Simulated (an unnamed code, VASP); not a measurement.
# NiO: VASP beside the unnamed code

Aim: how closely do two programs agree when they are given the same cell, functional and k mesh? The cell is taken from a series of runs on this material, whose earlier steps may have relaxed, scaled, displaced or heated it; both programs get it as it stands.

Main program and level: unnamed code; plane waves, with VASP 6.6.1 beside it; PBE with D3(BJ).

## Step 1: Set-up

It takes space group Fm-3m (No. 225, cubic). The conventional cell has a = 4.172 Å, b = 4.172 Å, c = 4.172 Å, α = 90.00°, β = 90.00°, γ = 90.00°. Nearest to Ni lie 6 O at 2.09 Å. O has 6 Ni at 2.09 Å nearest. Farther neighbours and most contacts between anions are not listed.

## Step 2: unnamed code: relaxation of cell and atoms, PBE with D3(BJ)

The unnamed code runs on its default PAW (the set named soft_2) files.

The relaxed volume is the usual yardstick between codes: in a stiff, nearly cubic crystal its relative difference is about their pressure difference at one cell divided by the bulk modulus.

input.yaml

```yaml
crystal:
  lattice:
    - [2.085901641, 2.085901641, 4.171803283]
    - [4.171803283, 2.085901641, 2.085901641]
    - [2.085901641, 4.171803283, 2.085901641]
  atoms:
    - { symbol: Ni, position: [0.0, 0.0, 0.0], spin: 1.5 }
    - { symbol: Ni, position: [0.5, 0.5, 0.5], spin: -1.5 }
    - { symbol: O, position: [0.25, 0.25, 0.25] }
    - { symbol: O, position: [0.75, 0.75, 0.75] }
magnetization:
  spin_polarized: true
kpoints:
  mp_grid: { grid: [10, 10, 10] }
scf:
  occupations: { method: fermi_dirac, width: 0.05 }
hamiltonian:
  xc: pbe
  pseudopotentials: { kind: paw }
  dispersion: d3bj
output:
  forces: true
  stress: true
relax:
  f_tol: 0.01
  max_steps: 60
  cell: {}
```

Command:

```bash
dft run input.yaml --threads 1 --pin off --max-ram 2048MiB --backend cpu --events-out ev --progress --plain --runs-dir out
```

Numbers of over 12 decimals in the logs are rounded to 6 here.

The program printed:

```text
basis.fft_grid_basis auto: the FFT boxes are laid along the combinations [[1, 0, -1], [0, 1, -1], [0, 0, 1]] of the cell's own vectors, 2.950, 2.950 and 5.109 Å long. The dense box has 20×20×36 points. Along the cell's own vectors, as sized, it would have 36×36×36, 3.24 times as many. Of the 12 symmetry operations that the crystal satisfies within crystal.symmetry.tolerance (time reversal apart; of a slab, those that [...]
Engine: dft, aarch64-unknown-linux-gnu
Pseudopotentials: kind: paw
Pseudopotential: Ni, paw, valence charge 18, recommended cutoff 420 eV (normal), Ni.paw
Pseudopotential: O, paw, valence charge 6, recommended cutoff 420 eV (normal), O.paw
Functional definition: PBE
  parameter kappa = 0.804
  parameter beta = 0.066725
  exchange = pbe_x(kappa = kappa, mu = beta*pi^2/3)
  correlation = pbe_c(beta = beta)
Crystal: 4 atoms, lattice volume = 36.303 Å³
Basis set: ecut = 420 eV, 683 PW (Γ), FFT grids on a1−a3, a2−a3, a3, exchange–correlation on 40×40×72 points (8 copies of the dense FFT grid, shifted against one another)
Bands: 31, of which v1, the nominal top of the filled ones, is band 24 counted from 1 (23 counted from 0)
Symmetry: 12 space group operations
Space group: R-3m (ITA 166), of the structure as read, at distance tolerance 3.3e-5 Å
Magnetic group: BNS 166.102 (UNI 1332), of the structure as read, at distance tolerance 3.3e-5 Å
k-points: 116 of 1000
Non-local potential: Ni, projectors of the file, l = 0: 3, l = 1: 2, l = 2: 3, l = 3: 1
Non-local potential: O, projectors of the file, l = 0: 2, l = 1: 2, l = 2: 1
PAW form: soft (Blöchl's): semilocal exchange-correlation on the pseudo side does not see the compensation charge
PAW one-centre angular grid: Ni, 590 points (default); XC on 64 Gauss nodes
PAW one-centre angular grid: O, 110 points (default); XC on 64 Gauss nodes
Initial density: superposition of atomic densities (chi_scale 0.1, normalization cell, long waves kept (reshape's long-wave potential 0.00 eV rms))
Starting moments: Σ|m| = 3 μB on 2 of 4 sites
Starting magnetic order: antiferromagnet; a translation exchanges its spin sublattices: spin-degenerate at every k-point
Initial wavefunctions: pseudopotential atomic-orbital guess
Functional: x = pbe(κ = 0.804, μ = 0.219515), c = pbe(β = 0.066725)
SCF iter   1: F=—  HF=-12810.866022 eV  |F-HF|=—  |Δ(HF+E_count)|=         —  Δρ=1.24e-1 (↑1.24e-1 ↓1.24e-1)  dr2=1.34e1  dr2_m=4.34e-1  M=0.000 μB ∫|m|=2.504 μB  β_m=0.30  ethr=3.10e-3  ⟨swp⟩=5.4  Hψ=12707  notcnv=0  defer=35
Mixer restart at iter 1: flushing history
preconditioner: auto → none  [insulator: Δε(μ)=0.256 eV  Ē_g=11.965 eV  σ=0.050 eV  W_gap=0.84  n_scr=16 (ndim 8)  ℏωp=34.9 eV  f_vac=0.000  D(μ)=0.11/eV (n_scr^D=0)  ε∞_Penn≈9.5]
SCF iter   2: F=—  HF=-12812.593713 eV  |F-HF|=—  |Δ(HF+E_count)|=    1.73e0  Δρ=6.35e-2 (↑6.35e-2 ↓6.35e-2)  dr2=1.58e0  dr2_m=5.07e-1  M=0.000 μB ∫|m|=3.084 μB  β_m=0.28  ethr=3.10e-3  ⟨swp⟩=3.6  Hψ=8723  notcnv=0  defer=136
SCF iter   3: F=—  HF=-12812.061598 eV  |F-HF|=—  |Δ(HF+E_count)|=   5.32e-1  Δρ=3.73e-2 (↑3.73e-2 ↓3.73e-2)  dr2=2.57e-1  dr2_m=2.18e-1  M=0.000 μB ∫|m|=2.954 μB  β_m=0.52  ethr=3.10e-3  ⟨swp⟩=2.3  Hψ=5971  notcnv=0  defer=111
SCF iter   4: F=—  HF=-12812.917838 eV  |F-HF|=—  |Δ(HF+E_count)|=         —  Δρ=7.58e-3 (↑7.58e-3 ↓7.58e-3)  dr2=3.96e-2  dr2_m=3.43e-3  M=0.000 μB ∫|m|=3.009 μB  β_m=0.52  ethr=5.36e-4  ⟨swp⟩=2.4  Hψ=6055  notcnv=0  defer=120
Mixer restart at iter 4: flushing history
SCF iter   5: F=—  HF=-12812.943042 eV  |F-HF|=—  |Δ(HF+E_count)|=   2.52e-2  Δρ=5.67e-3 (↑5.67e-3 ↓5.67e-3)  dr2=1.79e-2  dr2_m=1.76e-3  M=0.000 μB ∫|m|=3.036 μB  β_m=0.45  ethr=8.24e-5  ⟨swp⟩=2.9  Hψ=7229  notcnv=0  defer=120
SCF iter   6: F=—  HF=-12812.934264 eV  |F-HF|=—  |Δ(HF+E_count)|=   8.78e-3  Δρ=2.75e-3 (↑2.75e-3 ↓2.75e-3)  dr2=7.08e-3  dr2_m=6.70e-4  M=0.000 μB ∫|m|=3.004 μB  β_m=0.39  ethr=3.74e-5  ⟨swp⟩=2.6  Hψ=7311  notcnv=0  defer=144
SCF iter   7: F=—  HF=-12812.938010 eV  |F-HF|=—  |Δ(HF+E_count)|=   3.75e-3  Δρ=1.20e-3 (↑1.20e-3 ↓1.20e-3)  dr2=8.68e-4  dr2_m=2.46e-4  M=0.000 μB ∫|m|=3.013 μB  β_m=0.54  ethr=1.48e-5  ⟨swp⟩=2.6  Hψ=5048  notcnv=0  defer=141
SCF iter   8: F=—  HF=-12812.941137 eV  |F-HF|=—  |Δ(HF+E_count)|=   3.13e-3  Δρ=5.66e-4 (↑5.66e-4 ↓5.66e-4)  dr2=2.00e-4  dr2_m=5.76e-5  M=0.000 μB ∫|m|=3.012 μB  β_m=0.77  ethr=1.81e-6  ⟨swp⟩=2.0  Hψ=4781  notcnv=0  defer=139
[...]
Initial wavefunctions: those handed on with the density
iter 1 solved again at ethr=2.37e-8 eV; its pass at ethr=3.10e-3 eV (dr2=1.14e-5 eV) is discarded
SCF iter   1: F=—  HF=-12812.941782 eV  |F-HF|=—  |Δ(HF+E_count)|=         —  Δρ=3.29e-4 (↑3.29e-4 ↓3.29e-4)  dr2=2.32e-5  dr2_m=1.26e-5  M=0.000 μB ∫|m|=3.014 μB  β_m=0.65  ethr=2.37e-8  ⟨swp⟩=3.0  Hψ=18757  notcnv=0
preconditioner: auto → none  [insulator: Δε(μ)=0.957 eV  Ē_g=12.255 eV  σ=0.050 eV  W_gap=1.00  n_scr=16 (ndim 8)  ℏωp=34.9 eV  f_vac=0.000  D(μ)=0.00/eV (n_scr^D=0)  ε∞_Penn≈9.1]
SCF iter   2: F=—  HF=-12812.941819 eV  |F-HF|=—  |Δ(HF+E_count)|=   3.74e-5  Δρ=1.26e-4 (↑1.26e-4 ↓1.26e-4)  dr2=6.09e-6  dr2_m=1.70e-6  M=0.000 μB ∫|m|=3.013 μB  β_m=0.58  ethr=2.37e-8  ⟨swp⟩=2.0  Hψ=5731  notcnv=0
SCF iter   3: F=—  HF=-12812.941828 eV  |F-HF|=—  |Δ(HF+E_count)|=   9.43e-6  Δρ=8.09e-5 (↑8.09e-5 ↓8.09e-5)  dr2=5.21e-6  dr2_m=2.37e-7  M=0.000 μB ∫|m|=3.013 μB  β_m=0.49  ethr=1.27e-8  ⟨swp⟩=2.0  Hψ=5451  notcnv=0
SCF iter   4: F=—  HF=-12812.941828 eV  |F-HF|=—  |Δ(HF+E_count)|=   7.62e-7  Δρ=3.08e-5 (↑3.08e-5 ↓3.08e-5)  dr2=4.02e-7  dr2_m=1.86e-7  M=0.000 μB ∫|m|=3.013 μB  β_m=0.59  ethr=1.08e-8  ⟨swp⟩=2.0  Hψ=4945  notcnv=0
SCF iter   5: F=—  HF=-12812.941828 eV  |F-HF|=—  |Δ(HF+E_count)|=   3.36e-7  Δρ=1.78e-5 (↑1.78e-5 ↓1.78e-5)  dr2=8.52e-8  dr2_m=8.01e-8  M=0.000 μB ∫|m|=3.013 μB  β_m=0.74  ethr=8.38e-10  ⟨swp⟩=2.4  Hψ=5423  notcnv=0
SCF iter   6: F=-12812.941828 eV  HF=-12812.941828 eV  |F-HF|=8.61e-9  |Δ(HF+E_count)|=   2.29e-7  Δρ=5.26e-6 (↑5.26e-6 ↓5.26e-6)  dr2=1.15e-8  dr2_m=5.36e-9  M=0.000 μB ∫|m|=3.013 μB  ethr=1.77e-10  ⟨swp⟩=2.0  Hψ=11049  notcnv=0
SCF 2 converged in 6 iterations: F = -12812.941828 eV  dr2 = 1.15e-8
relax step   2: F+E_penalty+E_count = -12812.94182822 eV  Δ(F+E_penalty+E_count) = -4.965e-4 eV  max|allowed force component| = 4.086e-29 eV/Å  Δτ_max = 0.0000 Å  P = -0.144 GPa  Ω = 36.274 Å³  energy of the carried Pulay correction = +1.332e-4 eV  (6 SCF iters, dr2 threshold 4.00e-7 eV, accepted)
[...]
relax step   3: F+E_penalty+E_count = -12812.94204371 eV  Δ(F+E_penalty+E_count) = -2.155e-4 eV  max|allowed force component| = 1.432e-28 eV/Å  Δτ_max = 0.0000 Å  P = -0.001 GPa  Ω = 36.251 Å³  energy of the carried Pulay correction = +2.420e-4 eV  (6 SCF iters, dr2 threshold 4.00e-7 eV, accepted)
[...]
relax step   4: F+E_penalty+E_count = -12812.94169908 eV  Δ(F+E_penalty+E_count) = +3.446e-4 eV  max|allowed force component| = 1.387e-28 eV/Å  Δτ_max = 0.0000 Å  P = -0.007 GPa  Ω = 36.251 Å³  stress off target by 3.95e-2 GPa  SCF on the basis re-selected at this cell (its energy is not comparable with the rows above)  (8 SCF iters)
basis re-selected at this cell: Δ(F+E_penalty+E_count) = +3.446e-4 eV, ΔP = -0.007 GPa vs the last step (what re-selecting the basis moved, of the pressure what is left beyond the Pulay correction that the steps carried, after the strain that the cell walked since its last selection, with what the two solves' SCF thresholds leave and, on support functions, any second-order correction that the steps lacked; it is no m [...]
SCF converged after 8 iterations
Magnetization: 0.0000 μB (24.0000 up, 24.0000 down)
Absolute magnetization: 3.0110 μB (∫|ρ↑−ρ↓|, with the PAW one-centre terms)
Spin contamination: 1.5093 ħ² per cell (⟨S²⟩ above its minimum at these occupations)
Per-site moments (μB) at R_I (Å): [(1.362135, 0.860035), (-1.362135, 0.860035), (9.016135739462837e-17, 0.860035), (-8.093555572494423e-17, 0.860035)]
Free energy (F): -12812.941699 eV
Harris-Foulkes:  -12812.941699 eV  (|F-HF|=1.82e-12)
Internal energy: -12812.941693 eV  (E = F + TS)
E sigma→0 (E₀):  -12812.941696 eV
Entropy (-TS):   -0.000006 eV (-0.001 meV/atom)
Fermi energy:    14.535174 eV
--- Per-component energies (eV) ---
  E_band       = -648.713783
  E_kinetic    = 904.791645
  E_local      = -7982.939947  (includes V_loc(G=0)·N_el)
  E_nonlocal   = 1385.556962
  E_hartree    = 3290.486917
  E_xc         = -312.312630
  E_vxc        = -400.650944  (∫ρ·V_xc dr)
  E_paw        = -3584.775855  (= ΣΔE_a)
  E_vpaw       = -1136.451179  (= ΣTr[D̂ρ^β])
  E_aug_tail   = 0.006078  (compensation charges beyond the density's cutoff)
  E_ewald      = -6512.688319
  E_disp       = -1.066544  (pairwise vdW)
  E_smearing   = -0.000006  (= −TS)
  E_closure    = -0.000000  (closes the sum)
  Σ components = -12812.941699   (vs F -12812.941699, Δ=0.00e0)
--- Forces (eV/Å), atoms counted from 1 ---
  atom   1  Ni    -0.00000000     0.00000000    -0.00000000
  atom   2  Ni     0.00000000     0.00000000     0.00000000
  atom   3  O     -0.00000000    -0.00000000    -0.00000000
  atom   4  O      0.00000000     0.00000000     0.00000000
  max |Σ_I F_I| component: 6.56e-28 eV/Å
--- Stress (GPa, compression-positive) ---
       -0.007491      -0.016001      -0.016001
       -0.016001      -0.007491      -0.016001
       -0.016001      -0.016001      -0.007491
  P = ⅓ Tr σ = -0.0075 GPa (-0.075 kbar)
--- Relaxed structure (3 steps of the walk, 3 accepted, 1 SCFs on fresh bases) ---
  F+E_penalty+E_count = -12812.94169908 eV   max|allowed force component| = 1.387e-28 eV/Å   (the final SCF, on the basis selected at the relaxed cell)
  cell:  # Å, volume = 36.2513 Å³
    - [2.070893, 2.070893, 4.160492]
    - [4.160492, 2.070893, 2.070893]
    - [2.070893, 4.160492, 2.070893]
  atoms:
    - { symbol: Ni, position: [0, 0, 0] }
    - { symbol: Ni, position: [0.5, 0.5, 0.5] }
    - { symbol: O, position: [0.25, 0.25, 0.25] }
    - { symbol: O, position: [0.75, 0.75, 0.75] }
```

Run time: 69 s. Hardware: 1 thread of Arm Neoverse N1, shared host; peak memory 0.46 GiB.

In the SCF lines HF is the Harris–Foulkes energy and dr2 the Hartree energy of the density residual, in eV; the loop may stop once dr2 is under the threshold and the program's other checks hold. Hψ counts applications of the Hamiltonian.

(Continued in part 2 of 2.)

[Lines on the potential files, build, host, timing and source positions are cut from VASP's logs without a mark.]

[Logs are printed without paths, hosts, clocks, repeated set-up lines and the standing remarks that a program may print on its own settings, such as how far it seeks lower states.]

[Hosts, paths, dates, database ids (printed as entryN), source tags and the programs' standing remarks are cut or masked in the printed files.]

[VASP runs that did not converge can be left out without a line of their own.]
